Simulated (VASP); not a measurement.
## Sc2I: pressure against volume scale, fitted and tested on a withheld row

System: Sc2I, 2 Sc and 1 I in the cell, space group P-3m1. From the study “Sc2I with vdW-DF-cx: from relaxation to properties”.

Method: vdW-DF-cx; plane waves and PAW (Sc_sv, I); invented cell (VASP 6.6.1). Settings shared by all rows: PAW datasets (Sc_sv, I), PAW release PBE 64, 6×6×3 k-mesh, ENCUT 400 eV, ISMEAR -1, SIGMA 0.05 eV. The other levels ran on the cell relaxed with vdW-DF-cx, and without spin-orbit coupling unless named. Spin-orbit coupling is left out, and with elements this heavy it would split and shift bands near the Fermi level. The k-sampling is coarse for a metal, so the Fermi level, pressures and the shape of the cell carry errors. With an odd electron count and no spin the cell is a metal by construction. All values are for a static lattice at zero temperature.

Results; the value marked ? is withheld:

| volume scale | pressure (GPa) |
| --- | --- |
| 0.94 | 3.774 |
| 0.96 | ? |
| 0.98 | 1.118 |
| 1 | -0.018 |
| 1.02 | -1.045 |
| 1.04 | -1.971 |
| 1.06 | -2.807 |

Q: Fit the rows given and predict the pressure at volume scale = 0.96.

**Law.** The bulk modulus is B = −dP/d ln V, and it changes with volume, so the pressure is fitted as a parabola in u = ln(V/1). In symbols, P = c0 + c1 u + c2 u², with pressure in GPa.

**Fit.** Least squares on 6 rows gives c0 = -0.017907, c1 = -54.313 and c2 = 112.004.

| volume scale | u | computed | fit | computed − fit |
| --- | --- | --- | --- | --- |
| 0.94 | -0.061875 | 3.774 | 3.7715 | 0.0025 |
| 0.98 | -0.020203 | 1.118 | 1.1251 | -0.0071 |
| 1 | 0 | -0.018 | -0.0179 | -0.0001 |
| 1.02 | 0.019803 | -1.045 | -1.0495 | 0.0045 |
| 1.04 | 0.039221 | -1.971 | -1.9758 | 0.0048 |
| 1.06 | 0.058269 | -2.807 | -2.8024 | -0.0046 |

At V = 1, where u = 0, the slope gives B = −dP/d ln V = 54.3 GPa. The fit crosses zero pressure at u = -3.3e-4, V = 0.9997.

Shape and fractional positions are held, so this modulus can lie above that of a cell free to relax.

**Prediction.** At volume scale = 0.96, u = -0.040822, so the law predicts 2.3859 GPa. The computed value is 2.378 GPa, 0.0079 below the prediction (0.3 % of it). The row lies between fitted rows, so this is an interpolation. The miss is 1.8 times the rms residual of the fit, 0.0045.

Measured cost of this study's runs, whether or not they are used above (VASP, SCF, vdW-DF-cx, Sc2I, 3 atoms, k-mesh 6×6×3, cutoff 400 eV): 6 runs, 28 to 34 s each, on 1 MPI rank of Intel Xeon 6975P-C (Granite Rapids), shared host.

[Hosts, paths, dates, database ids (printed as entryN), source tags and the programs' standing remarks are cut or masked in the printed files.]

[A measured line is paired with the nearest computed mode of its activity, which favours agreement.]

[In band tables of VASP the shares of atoms and orbitals are scaled to a sum of 1 inside the atoms' spheres.]
